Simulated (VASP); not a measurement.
# PbO2 in VASP: notebook

Runs on PbO2. Level: LDA. Tasks: single point, molecular dynamics.

Program: VASP 6.6.1. These are calculated values, not measurements. Logs are shortened: lines on timing, memory, paths and dates and some standing lists are left out, and cuts for length are marked.

**1. The cell of the first run**

The typed cell holds 6 atoms: a = 4.958 Å, b = 4.958 Å, c = 3.388 Å, α = 90.00°, β = 90.00°, γ = 90.00°.

**2. Single point, LDA**

Contents of INCAR:

```
SYSTEM = PbO2
  PREC = Accurate
  ENCUT = 520
  EDIFF = 1E-6
  ISMEAR = 0
  SIGMA = 0.01
  LREAL = .False.
  LASPH = .True.
  NELM = 120
  ALGO = Normal
  ISIF = 2
  LWAVE = .False.
  LCHARG = .False.
  NBANDS = 35
  GGA_COMPAT = .False.
```

Contents of KPOINTS:

```
regular mesh
0
Gamma
  2 2 4
  0 0 0
```

Contents of POSCAR:

```
PbO2
1.0
    4.9577000000      0.0000000000      0.0000000000
    0.0000000000      4.9577000000      0.0000000000
    0.0000000000      0.0000000000      3.3879000000
Pb O
2 4
Direct
    0.0043945781     -0.0037116001      0.0012060568
    0.4954238861      0.5090152692      0.5071516279
    0.3126750308      0.3037940981      0.0024401547
    0.1798507372      0.8020606330      0.4936813365
    0.6884506929      0.6995604817      0.0042707872
    0.7959295641      0.1771075297      0.5059438000
```

Potentials or basis: VASP PAW LDA potentials, release 64 (Pb_d, O).

Launch:

```
$ cat potpaw_LDA.64/Pb_d/POTCAR potpaw_LDA.64/O/POTCAR > POTCAR
$ mpirun -np 1 vasp_std > vasp.out
```

OUTCAR:

```text
SYSTEM = PbO2
   PREC = Accurate
   ENCUT = 520
   EDIFF = 1E-6
   ISMEAR = 0
   LREAL = .False.
   LASPH = .True.
   NELM = 120
   ISIF = 2

 ion  position               nearest neighbor table
   1  0.004  0.996  0.001-   4 2.11   5 2.15   4 2.15   3 2.16   6 2.16   6 2.19   2 3.82   2 3.83
                             2 3.87   2 3.89   2 3.90   2 3.91   2 3.95   2 3.97
   2  0.495  0.509  0.507-   4 2.14   5 2.16   3 2.16   5 2.17   3 2.19   6 2.22   1 3.82   1 3.83
                             1 3.87   1 3.89   1 3.90   1 3.91   1 3.95   1 3.97
   3  0.313  0.304  0.002-   1 2.16   2 2.16   2 2.19
   4  0.180  0.802  0.494-   1 2.11   2 2.14   1 2.15
   5  0.688  0.700  0.004-   1 2.15   2 2.16   2 2.17
   6  0.796  0.177  0.506-   1 2.16   1 2.19   2 2.22

  LATTYP: Found a simple tetragonal cell.
 ALAT       =     4.9577000000
 C/A-ratio  =     0.6833612361

  Lattice vectors:

 A1 = (   4.9577000000,   0.0000000000,   0.0000000000)
 A2 = (   0.0000000000,   4.9577000000,   0.0000000000)
 A3 = (   0.0000000000,   0.0000000000,   3.3879000000)

Analysis of symmetry for initial positions (statically):
=====================================================================
 Subroutine PRICEL returns:
 Original cell was already a primitive cell.

 Routine SETGRP: Setting up the symmetry group for a
 simple tetragonal supercell.

 Subroutine GETGRP returns: Found  1 space group operations
 (whereof  1 operations were pure point group operations)
 out of a pool of 16 trial point group operations.

The static configuration has the point symmetry C_1 .

Analysis of symmetry for dynamics (positions and initial velocities):
=====================================================================
 Subroutine PRICEL returns:
 Original cell was already a primitive cell.

 Routine SETGRP: Setting up the symmetry group for a
 simple tetragonal supercell.

 Subroutine GETGRP returns: Found  1 space group operations
 (whereof  1 operations were pure point group operations)
 out of a pool of 16 trial point group operations.

The dynamic configuration has the point symmetry C_1 .

 Subroutine INISYM returns: Found  1 space group operations
 (whereof  1 operations are pure point group operations),
 and found     1 'primitive' translations

----------------------------------------------------------------------------------------

                                     Primitive cell

  volume of cell :      83.2705

  direct lattice vectors                    reciprocal lattice vectors
[... 86 lines left out ...]
   IBRION =     -1    ionic relax: 0-MD 1-quasi-New 2-CG
   NFREE  =      0    steps in history (QN), initial steepest desc. (CG)
   ISIF   =      2    stress and relaxation
   ISYM   =      2    0-nonsym 1-usesym 2-fastsym
   POTIM  = 0.5000    time-step for ionic-motion
   TEBEG  =    0.0;   TEEND  =   0.0 temperature during run
   PSTRESS=    0.0 pullay stress
   NELECT =      52.0000    total number of electrons
   NUPDOWN=      -1.0000    fix difference up-down
   EMIN   =  10.00;   EMAX   =-10.00  energy-range for DOS
   EFERMI =   0.00;   METHOD = LEGACY
   ISMEAR =     0;   SIGMA  =   0.01  broadening in eV -4-tet -1-fermi 0-gaus
   EFERMI_NEDOS =   21; number of points for ismear=-14 and -15
   IALGO  =     38    algorithm
   IMIX   =      4    mixing-type and parameters
     AMIX     =   0.40;   BMIX     =  1.00
     AMIX_MAG =   1.60;   BMIX_MAG =  1.00
  volume/ion in A,a.u.               =      13.88        93.66
  Fermi-wavevector in a.u.,A,eV,Ry     =   1.399305  2.644302 26.640933  1.958053
  Thomas-Fermi vector in A             =   2.522377
   LORBIT       =      0    0 simple, 1 ext, 2 COOP (PROOUT), +10 PAW based schemes
   GGA     = CA    functional components
   LHFCALC =     F    Hartree Fock is set to
   AEXX    =    0.0000 exact exchange contribution
   IVDW    =     0    specifies the selected vdW correction
   LEPSILON=     F    determine dielectric tensor
   LRPA    =     F    only Hartree local field effects (RPA)
 non-spin polarized calculation
 Gauss-broadening in eV      SIGMA  =   0.01
  energy-cutoff  :      520.00
  volume of cell :       83.27
 maximum number of plane-waves:      2262
 NGX is ok and might be reduce to    40
   NGX = 19   NGY = 19   NGZ = 13

 number of electron      51.9999999 magnetization

 Free energy of the ion-electron system (eV)
  ---------------------------------------------------
  ext. energy  EPLUGINS =         0.00000000
  ---------------------------------------------------
  free energy    TOTEN  =       -36.62920414 eV

  energy without entropy =      -36.62920414  energy(sigma->0) =      -36.62920414

 E-fermi :   4.0326     XC(G=0): -11.2636

 val. band max:        3.9736504855   @ k =   0.5000   0.0000   0.5000
 cond. band min:       4.2173941752   @ k =   0.0000   0.0000   0.0000
 fundamental gap:      0.2437436896
 Fermi energy:         4.0326247265

 k-point     1 :       0.0000    0.0000    0.0000
  band No.  band energies     occupation
      1     -14.1051      2.00000
      2     -13.9455      2.00000
      3     -12.1312      2.00000
      4     -12.0751      2.00000
      5     -11.3256      2.00000
      6     -11.1214      2.00000
[... 445 lines left out ...]
     34      14.0908      0.00000
     35      17.2299      0.00000

------------------------ aborting loop because EDIFF is reached ----------------------------------------

  FORCE on cell =-STRESS in cart. coord.  units (eV):
  Direction    XX          YY          ZZ          XY          YZ          ZX
  --------------------------------------------------------------------------------------
  -------------------------------------------------------------------------------------
  Total        0.2050061      0.1433376      1.0245659      0.0096529     -0.2160491      0.1663906
  in kB        3.9444478      2.7579063     19.7133032      0.1857273     -4.1569222      3.2014619
  external PRESSURE =       8.8052191 kB  Pullay stress =       0.0000000 kB

 VOLUME and BASIS-vectors are now :
 -----------------------------------------------------------------------------
  energy-cutoff  :      520.00
  volume of cell :       83.27
      direct lattice vectors                 reciprocal lattice vectors
     4.957700000  0.000000000  0.000000000     0.201706436  0.000000000  0.000000000
     0.000000000  4.957700000  0.000000000     0.000000000  0.201706436  0.000000000
     0.000000000  0.000000000  3.387900000     0.000000000  0.000000000  0.295168098

 POSITION                                       TOTAL-FORCE (eV/Angst)
 -----------------------------------------------------------------------------------
      0.02179      4.93930      0.00409        -0.497059      0.674232     -0.130942
      2.45616      2.52355      1.71818         0.553419     -0.641104     -0.195325
      1.55015      1.50612      0.00827        -0.179959      0.027927      0.091484
      0.89165      3.97638      1.67254         0.342962     -0.313728      0.290829
      3.41313      3.46821      0.01447        -0.122293     -0.225453      0.044577
      3.94598      0.87805      1.71409        -0.097069      0.478126     -0.100622
 -----------------------------------------------------------------------------------
    total drift:                                0.000089     -0.000109      0.000315

  FREE ENERGIE OF THE ION-ELECTRON SYSTEM (eV)
  ---------------------------------------------------
  free  energy   TOTEN  =       -36.6292041448 eV

  energy  without entropy=      -36.6292041448  energy(sigma->0) =      -36.62920414
```

OSZICAR:

```text
N       E                     dE             d eps       ncg     rms          rms(c)
DAV:   1     0.671491576255E+03    0.67149E+03   -0.26230E+04   840   0.179E+03
DAV:   2     0.483658445281E+02   -0.62313E+03   -0.59279E+03   908   0.493E+02
DAV:   3    -0.380006509191E+02   -0.86366E+02   -0.84321E+02  1023   0.204E+02
DAV:   4    -0.420672791557E+02   -0.40666E+01   -0.40328E+01  1072   0.464E+01
DAV:   5    -0.422155623915E+02   -0.14828E+00   -0.14817E+00  1096   0.896E+00    0.137E+01
DAV:   6    -0.367569313229E+02    0.54586E+01   -0.18483E+01  1292   0.507E+01    0.440E+00
DAV:   7    -0.367127020582E+02    0.44229E-01   -0.17283E+00  1052   0.101E+01    0.260E+00
DAV:   8    -0.366472717660E+02    0.65430E-01   -0.30028E-01  1306   0.500E+00    0.820E-01
DAV:   9    -0.366317100497E+02    0.15562E-01   -0.30960E-02  1365   0.202E+00    0.434E-01
DAV:  10    -0.366290860632E+02    0.26240E-02   -0.13869E-02  1264   0.111E+00    0.108E-01
DAV:  11    -0.366291937565E+02   -0.10769E-03   -0.15616E-03  1114   0.251E-01    0.599E-02
DAV:  12    -0.366292078165E+02   -0.14060E-04   -0.12300E-04  1168   0.113E-01    0.197E-02
DAV:  13    -0.366292042649E+02    0.35515E-05   -0.17769E-05  1136   0.352E-02    0.738E-03
DAV:  14    -0.366292041448E+02    0.12015E-06   -0.37225E-06   952   0.133E-02
   1 F= -.36629204E+02 E0= -.36629204E+02  d E =-.278161E-18
```

It took 45 s on 1 thread of Intel Xeon (Emerald Rapids), shared host; peak memory 0.18 GiB.

What came out:

- Free energy: -36.6292 eV
- Pressure: 0.9 GPa
- Largest force: 0.869 eV/Å
- Band gap on the k mesh: 0.24 eV (least direct gap 0.60 eV)

Forces in eV/Å, atoms in the order of the input:
```
Pb  -0.497  0.674 -0.131
Pb   0.553 -0.641 -0.195
O   -0.180  0.028  0.091
O    0.343 -0.314  0.291
O   -0.122 -0.225  0.045
O   -0.097  0.478 -0.101
```

Levels at points of the mesh, in eV from the valence-band top:
| k point | band 24 | band 25 | band 26 | band 27 | band 28 | band 29 |
| --- | --- | --- | --- | --- | --- | --- |
| (0.00, 0.00, 0.00) | -0.45 | -0.42 | -0.36 | 0.24 | 4.39 | 5.89 |
| (0.50, 0.00, 0.00) | -0.42 | -0.37 | -0.12 | 2.58 | 2.80 | 6.44 |
| (0.00, 0.50, 0.00) | -0.38 | -0.33 | -0.17 | 2.65 | 2.71 | 6.42 |
| (0.50, 0.50, 0.00) | -0.43 | -0.37 | -0.33 | 2.98 | 3.15 | 6.75 |
| (0.00, 0.00, 0.50) | -1.04 | -0.67 | -0.61 | 3.92 | 4.14 | 8.81 |
| (0.50, 0.00, 0.50) | -0.67 | -0.01 | 0.00 | 4.23 | 4.43 | 7.36 |
| (0.00, 0.50, 0.50) | -0.58 | -0.03 | 0.00 | 4.19 | 4.47 | 7.34 |
| (0.50, 0.50, 0.50) | -0.57 | -0.40 | -0.30 | 3.02 | 3.21 | 8.20 |

Caveat: the k points lie up to 0.63 Å⁻¹ apart; spin-orbit coupling is left out, which moves the levels of the heavy elements. A k mesh can miss the band edges.

[end of part 1 of 2]
